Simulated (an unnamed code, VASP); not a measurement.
# Sn24O47 (V_O hop (2.9 A)): VASP beside the unnamed code, part 2 of 2

Wanted: the spread between two codes on one cell, functional and k mesh. The cell is taken from a series of runs on this material, whose earlier steps may have relaxed, scaled, displaced or heated it; both programs get it as it stands.

VASP 6.6.1 and the unnamed code.

So far. Step 2 (VASP: single point, PBEsol, pair 1): The run ends at a pressure of 1.21 GPa, with forces up to 0.056 eV/Å.

### 5. The unnamed code: single point, PBEsol, pair 2

Level of this step: the unnamed code beside VASP: Kohn-Sham DFT, plane waves, PBEsol (unnamed code).

With cell and atoms fixed, the geometry can't cause a difference; cores, projectors, grids and the points listed under the comparison can.

The cell is taken from a series of runs on this material, whose earlier steps may have relaxed, scaled, displaced or heated it; both programs get it as it stands.

Input file input.yaml:

```yaml
crystal:
  lattice:
    - [9.53680188, 0.0, 0.0]
    - [0.0, 9.53680188, 0.0]
    - [0.0, 0.0, 9.63728464]
  atoms:
    - { symbol: Sn, position: [0.24193055, 0.24468006, 0.15927219] }
    - { symbol: Sn, position: [0.00048211, -0.00578616, -0.00121937] }
    - { symbol: O, position: [0.10101381, 0.40782395, 0.16908893] }
    - { symbol: O, position: [0.40279594, 0.09985278, 0.16891893] }
    - { symbol: O, position: [0.14896554, 0.15021488, -0.0026949] }
    - { symbol: O, position: [0.34519053, 0.34553448, 0.00031823] }
    - { symbol: Sn, position: [0.25422922, 0.2666611, 0.50357448] }
    - { symbol: Sn, position: [0.00317561, 0.00268671, 0.33267155] }
    - { symbol: O, position: [0.08377602, 0.39862099, 0.50183844] }
    - { symbol: O, position: [0.40462761, 0.10698223, 0.49659085] }
    - { symbol: O, position: [0.15982182, 0.16239513, 0.33652001] }
    - { symbol: O, position: [0.34558728, 0.46243642, 0.43523645] }
    - { symbol: Sn, position: [0.24630682, 0.24811668, 0.83396754] }
    - { symbol: Sn, position: [0.00169328, 0.00347429, 0.66713883] }
    - { symbol: O, position: [0.09541513, 0.40411773, 0.83447216] }
    - { symbol: O, position: [0.39923374, 0.09367937, 0.83411857] }
    - { symbol: O, position: [0.15409118, 0.15650408, 0.66392879] }
    - { symbol: O, position: [0.35244666, 0.34343971, 0.67832912] }
    - { symbol: Sn, position: [0.25210598, 0.74739621, 0.16555612] }
    - { symbol: Sn, position: [-0.00123432, 0.5017954, 0.00028341] }
    - { symbol: O, position: [0.10383014, 0.90697798, 0.16737751] }
    - { symbol: O, position: [0.40354884, 0.59252168, 0.16538872] }
    - { symbol: O, position: [0.15260527, 0.65414753, -0.00166335] }
    - { symbol: O, position: [0.3492395, 0.84478057, -9.202e-05] }
    - { symbol: Sn, position: [0.24069475, 0.75090562, 0.49787524] }
    - { symbol: Sn, position: [-0.00346571, 0.50131856, 0.33431931] }
    - { symbol: O, position: [0.0975518, 0.90697649, 0.49991684] }
    - { symbol: O, position: [0.14488848, 0.65897667, 0.33071976] }
    - { symbol: O, position: [0.35477736, 0.83632216, 0.33655923] }
    - { symbol: Sn, position: [0.25279823, 0.74911277, 0.83138838] }
    - { symbol: Sn, position: [-0.00420469, 0.50018909, 0.66823015] }
    - { symbol: O, position: [0.10051075, 0.90286868, 0.83059857] }
    - { symbol: O, position: [0.40408443, 0.59503567, 0.82912164] }
    - { symbol: O, position: [0.15723843, 0.64671574, 0.66439195] }
    - { symbol: O, position: [0.35130297, 0.8410169, 0.66057194] }
    - { symbol: Sn, position: [0.75244695, 0.24601945, 0.16592281] }
    - { symbol: Sn, position: [0.49982789, -0.00015525, -0.00056826] }
    - { symbol: O, position: [0.59283542, 0.39412471, 0.16312626] }
    - { symbol: O, position: [0.90790871, 0.09707735, 0.16575105] }
    - { symbol: O, position: [0.65438925, 0.15067305, -0.00033576] }
    - { symbol: O, position: [0.84817838, 0.34621329, 0.00162205] }
    - { symbol: Sn, position: [0.7536968, 0.24848727, 0.50043832] }
    - { symbol: Sn, position: [0.50030942, 0.00054036, 0.33417955] }
    - { symbol: O, position: [0.60997723, 0.41023111, 0.49956139] }
    - { symbol: O, position: [0.90476348, 0.09696685, 0.49906514] }
    - { symbol: O, position: [0.65300834, 0.15456088, 0.33339174] }
    - { symbol: O, position: [0.84485658, 0.34810425, 0.33120033] }
    - { symbol: Sn, position: [0.75211111, 0.24796852, 0.83471183] }
    - { symbol: Sn, position: [0.4980376, 0.00348565, 0.66550414] }
    - { symbol: O, position: [0.60142742, 0.40310604, 0.83579984] }
    - { symbol: O, position: [0.90487855, 0.09594233, 0.83429707] }
    - { symbol: O, position: [0.65190845, 0.15550458, 0.66692545] }
    - { symbol: O, position: [0.84657243, 0.3456233, 0.66913786] }
    - { symbol: Sn, position: [0.75025269, 0.75318372, 0.1654597] }
    - { symbol: Sn, position: [0.49799607, 0.49977211, -0.00249727] }
    - { symbol: O, position: [0.59675764, 0.90495691, 0.16664021] }
    - { symbol: O, position: [0.89923234, 0.59660807, 0.16685324] }
    - { symbol: O, position: [0.65126698, 0.65344614, 0.00052969] }
    - { symbol: O, position: [0.8466521, 0.84610346, -0.00155586] }
    - { symbol: Sn, position: [0.75326475, 0.75663267, 0.5008] }
    - { symbol: Sn, position: [0.51665809, 0.49943283, 0.32628204] }
    - { symbol: O, position: [0.59858655, 0.90769195, 0.50052955] }
    - { symbol: O, position: [0.90119889, 0.60023069, 0.50095266] }
    - { symbol: O, position: [0.64956663, 0.66150675, 0.3351095] }
    - { symbol: O, position: [0.84899735, 0.84968255, 0.33185703] }
    - { symbol: Sn, position: [0.74588966, 0.74998579, 0.83194723] }
    - { symbol: Sn, position: [0.50591984, 0.49092105, 0.66802151] }
    - { symbol: O, position: [0.59571122, 0.90411318, 0.83161743] }
    - { symbol: O, position: [0.9002296, 0.59844406, 0.83336259] }
    - { symbol: O, position: [0.64631867, 0.6567842, 0.66144401] }
    - { symbol: O, position: [0.84861139, 0.84868228, 0.66863356] }
basis:
  ecutwfc: 420
  xc_grid: 2
hamiltonian:
  xc: pbesol
kpoints:
  mp_grid: { grid: [2, 2, 2], shift: [0.5, 0.5, 0.5] }
scf:
  occupations: { method: fixed }
  max_iter: 150
output:
  forces: true
  eigenvalues: true
checkpoint:
  write: "../q0.top.mesh.run"
  compress: false
  write_wavefunctions: false
  write_every: 100000
```

Started as:

```bash
> dft run input.yaml --threads 4 --pin off --max-ram 14131MiB --backend cpu --events-out ev --progress --plain --runs-dir out
```

Numbers of over 12 decimals in the logs are rounded to 6 here.

What it wrote:

```text
[...]
Crystal: 71 atoms, lattice volume = 876.517 Å³
Basis set: ecut = 420 eV, 17113 PW (Γ), exchange–correlation on 128×128×144 points (8 copies of the dense FFT grid, shifted against one another)
Bands: 380, of which v1, the nominal top of the filled ones, is band 309 counted from 1 (308 counted from 0)
Symmetry: 1 space group operations
[...]
k-points: 4 of 8 (time reversal used)
[...]
SCF converged after 10 iterations
Free energy (F): -169152.772571 eV
[...]
Internal energy: -169152.772571 eV  (E = F + TS)
E sigma→0 (E₀):  -169152.772571 eV
Fermi energy:    10.620350 eV
[...]
k-point 2: bands = [... 305 lower, 8.5181, 8.7047, 8.8608, 10.5859, 11.7950, 11.9426, 12.4718, 12.6884, ... 45 higher]
  k-point 3: bands = [... 305 lower, 8.5343, 8.7102, 8.8596, 10.6070, 11.7415, 12.0008, 12.3526, 12.7382, ... 45 higher]
```

It took 98 s on 4 threads of Arm Neoverse V1, shared host; peak memory 5.4 GiB.

### 6. VASP: single point, PBEsol, pair 2

The same cell, functional and mesh now go to VASP, with its own data sets.

Input file INCAR:

```
SYSTEM = Sn24O47
PREC = Accurate
ENCUT = 520
EDIFF = 1E-06
NELM = 120
ISMEAR = 0
SIGMA = 0.01
LREAL = Auto
ALGO = Normal
GGA = PS
NBANDS = 360
LORBIT = 11
LWAVE = .FALSE.
LCHARG = .FALSE.
ISIF = 2
ISYM = 0
LASPH = .TRUE.
GGA_COMPAT = .FALSE.
EFERMI = MIDGAP
KPAR = 4
```

Input file POSCAR:

```
Sn24O47
1.0
    9.5368018790      0.0000000000      0.0000000000
    0.0000000000      9.5368018790      0.0000000000
    0.0000000000      0.0000000000      9.6372846376
Sn O
24 47
Direct
    0.2419305493      0.2446800630      0.1592721865
    0.0004821103      0.9942138408      0.9987806256
    0.2542292160      0.2666610995      0.5035744829
    0.0031756132      0.0026867065      0.3326715496
    0.2463068154      0.2481166768      0.8339675404
    0.0016932838      0.0034742896      0.6671388346
    0.2521059766      0.7473962063      0.1655561176
    0.9987656786      0.5017954028      0.0002834090
    0.2406947532      0.7509056235      0.4978752401
    0.9965342890      0.5013185591      0.3343193115
    0.2527982269      0.7491127739      0.8313883793
    0.9957953099      0.5001890931      0.6682301459
    0.7524469497      0.2460194465      0.1659228125
    0.4998278914      0.9998447458      0.9994317421
    0.7536967954      0.2484872697      0.5004383230
    0.5003094182      0.0005403603      0.3341795468
    0.7521111075      0.2479685171      0.8347118296
    0.4980376018      0.0034856472      0.6655041431
    0.7502526925      0.7531837163      0.1654597024
    0.4979960684      0.4997721080      0.9975027319
    0.7532647522      0.7566326703      0.5008000031
    0.5166580868      0.4994328322      0.3262820416
    0.7458896551      0.7499857929      0.8319472333
    0.5059198440      0.4909210498      0.6680215136
    0.1010138082      0.4078239512      0.1690889339
    0.4027959429      0.0998527778      0.1689189304
    0.1489655373      0.1502148812      0.9973051009
    0.3451905263      0.3455344850      0.0003182342
    0.0837760248      0.3986209854      0.5018384372
    0.4046276075      0.1069822308      0.4965908453
    0.1598218229      0.1623951317      0.3365200051
    0.3455872791      0.4624364229      0.4352364540
    0.0954151263      0.4041177293      0.8344721616
    0.3992337361      0.0936793726      0.8341185691
    0.1540911826      0.1565040779      0.6639287854
    0.3524466616      0.3434397096      0.6783291166
    0.1038301369      0.9069779831      0.1673775110
    0.4035488368      0.5925216833      0.1653887190
    0.1526052658      0.6541475302      0.9983366501
    0.3492395038      0.8447805679      0.9999079806
    0.0975518050      0.9069764863      0.4999168383
    0.1448884829      0.6589766684      0.3307197625
    0.3547773573      0.8363221619      0.3365592290
    0.1005107484      0.9028686765      0.8305985750
    0.4040844308      0.5950356718      0.8291216352
    0.1572384323      0.6467157420      0.6643919479
    0.3513029733      0.8410168962      0.6605719435
    0.5928354181      0.3941247072      0.1631262621
    0.9079087131      0.0970773458      0.1657510470
    0.6543892466      0.1506730548      0.9996642391
    0.8481783806      0.3462132872      0.0016220492
    0.6099772264      0.4102311059      0.4995613904
    0.9047634754      0.0969668518      0.4990651355
    0.6530083397      0.1545608826      0.3333917444
    0.8448565818      0.3481042454      0.3312003261
    0.6014274174      0.4031060419      0.8357998414
    0.9048785530      0.0959423300      0.8342970742
    0.6519084461      0.1555045826      0.6669254533
    0.8465724325      0.3456232979      0.6691378645
    0.5967576373      0.9049569128      0.1666402141
    0.8992323426      0.5966080721      0.1668532350
    0.6512669768      0.6534461373      0.0005296913
    0.8466521015      0.8461034572      0.9984441435
    0.5985865467      0.9076919470      0.5005295518
    0.9011988888      0.6002306886      0.5009526588
    0.6495666306      0.6615067500      0.3351095003
    0.8489973466      0.8496825494      0.3318570261
    0.5957112214      0.9041131757      0.8316174308
    0.9002296008      0.5984440621      0.8333625864
    0.6463186726      0.6567842023      0.6614440130
    0.8486113880      0.8486822821      0.6686335623
```

Input file KPOINTS:

```
Points of the shifted mesh
8
Reciprocal
 0.2500000000  0.2500000000  0.2500000000 1
 0.2500000000  0.2500000000  0.7500000000 1
 0.2500000000  0.7500000000  0.2500000000 1
 0.2500000000  0.7500000000  0.7500000000 1
 0.7500000000  0.2500000000  0.2500000000 1
 0.7500000000  0.2500000000  0.7500000000 1
 0.7500000000  0.7500000000  0.2500000000 1
 0.7500000000  0.7500000000  0.7500000000 1
```

The projector-augmented-wave data sets are Sn_d and O (PBE family, release 64).

Started as:

```bash
> mpirun -np 8 vasp_std
```

What it wrote:

```text
[banner, memory and clock lines left out]
running    8 mpi-ranks, on    1 nodes
[...]
[... a notice as in an earlier step ...]

 [... a notice as in an earlier step ...]

 LDA part: xc-table for (Slater+PW92), standard interpolation
 POSCAR, INCAR and KPOINTS ok, starting setup
[...]
entering main loop
       N       E                     dE             d eps       ncg     rms          rms(c)
DAV:   1     0.138308222403E+05    0.13831E+05   -0.23170E+05  5760   0.273E+03
DAV:   2     0.299545334594E+04   -0.10835E+05   -0.10428E+05  5760   0.862E+02
DAV:   3    -0.887598751884E+02   -0.30842E+04   -0.29252E+04  6024   0.350E+02
DAV:   4    -0.508265264693E+03   -0.41951E+03   -0.40912E+03  6680   0.135E+02
[...]
DAV:  15    -0.465127119895E+03    0.16599E-05   -0.17921E-05  7720   0.154E-02    0.656E-03
DAV:  16    -0.465127118769E+03    0.11265E-05   -0.52516E-06  5584   0.101E-02    0.265E-03
DAV:  17    -0.465127118608E+03    0.16025E-06   -0.16387E-06  3632   0.483E-03
   1 F= -.46512712E+03 E0= -.46512712E+03  d E =0.000000E+00
```

OUTCAR, selected parts (step 6):

```text
 POSITION                                       TOTAL-FORCE (eV/Angst)
 -----------------------------------------------------------------------------------
      2.30724      2.33347      1.53495         0.026083      0.038007      0.056015
      0.00460      9.48162      9.62553         0.012460      0.000433     -0.002978
      2.42453      2.54309      4.85309         0.009711      0.016633     -0.025698
      0.03029      0.02562      3.20605         0.017734      0.002876      0.013698
      2.34898      2.36624      8.03718        -0.006724     -0.007025     -0.009247
      0.01615      0.03313      6.42941         0.000113      0.007479     -0.016963
      2.40428      7.12777      1.59551         0.003488     -0.008285     -0.002562
      9.52503      4.78552      0.00273        -0.000391      0.011156     -0.008298
      2.29546      7.16124      4.79817         0.042693     -0.022735      0.019247
      9.50375      4.78098      3.22193         0.007958      0.005362      0.018472
      2.41089      7.14414      8.01233         0.003460     -0.018838     -0.010319
      9.49670      4.77020      6.43992         0.000968      0.012089      0.008966
      7.17594      2.34624      1.59905         0.002767     -0.015812     -0.002728
      4.76676      9.53532      9.63181        -0.002483      0.000137     -0.009150
[...]
-----------------------------------------------------------------------------------
    total drift:                               -0.003935      0.025922     -0.006332

  FREE ENERGIE OF THE ION-ELECTRON SYSTEM (eV)
  ---------------------------------------------------
  free  energy   TOTEN  =      -465.1271186084 eV

  energy  without entropy=     -465.1271186084  energy(sigma->0) =     -465.12711861
```

The run ends at a pressure of 2.94 GPa, with forces up to 0.12 eV/Å.

### 7. Differences

Compared:

```tsv
quantity	unnamed code	VASP	difference
gap on the k mesh (eV)	0.993	0.990	+0.004
```

The largest component of a force difference here is 45 meV/Å. A gap on the mesh is an upper bound, since the band edges may lie between its points.

### 8. Summary of results

| Quantity | Value |
| --- | --- |
| difference in gap on the k mesh (single point, PBEsol, pair 1) | -0.0037 eV |
| r.m.s. force difference (single point, PBEsol, pair 1) | 11 meV/Å |
| difference in gap on the k mesh (single point, PBEsol, pair 2) | 0.0038 eV |
| r.m.s. force difference (single point, PBEsol, pair 2) | 11 meV/Å |

In words: The r.m.s. force difference is 11 meV/Å (single point, PBEsol, pair 2), within the 12 meV/Å picked in this series as the mark of a large difference. Such differences can come from data sets, numerical settings and the points named under the comparisons, not from the functional's error against experiment.

[Lines on the potential files, build, host, timing and source positions are cut from VASP's logs without a mark.]

[Logs are printed without paths, hosts, clocks, repeated set-up lines and the standing remarks that a program may print on its own settings, such as how far it seeks lower states.]

[Hosts, paths, dates, database ids (printed as entryN), source tags and the programs' standing remarks are cut or masked in the printed files.]

[VASP runs that did not converge can be left out without a line of their own.]
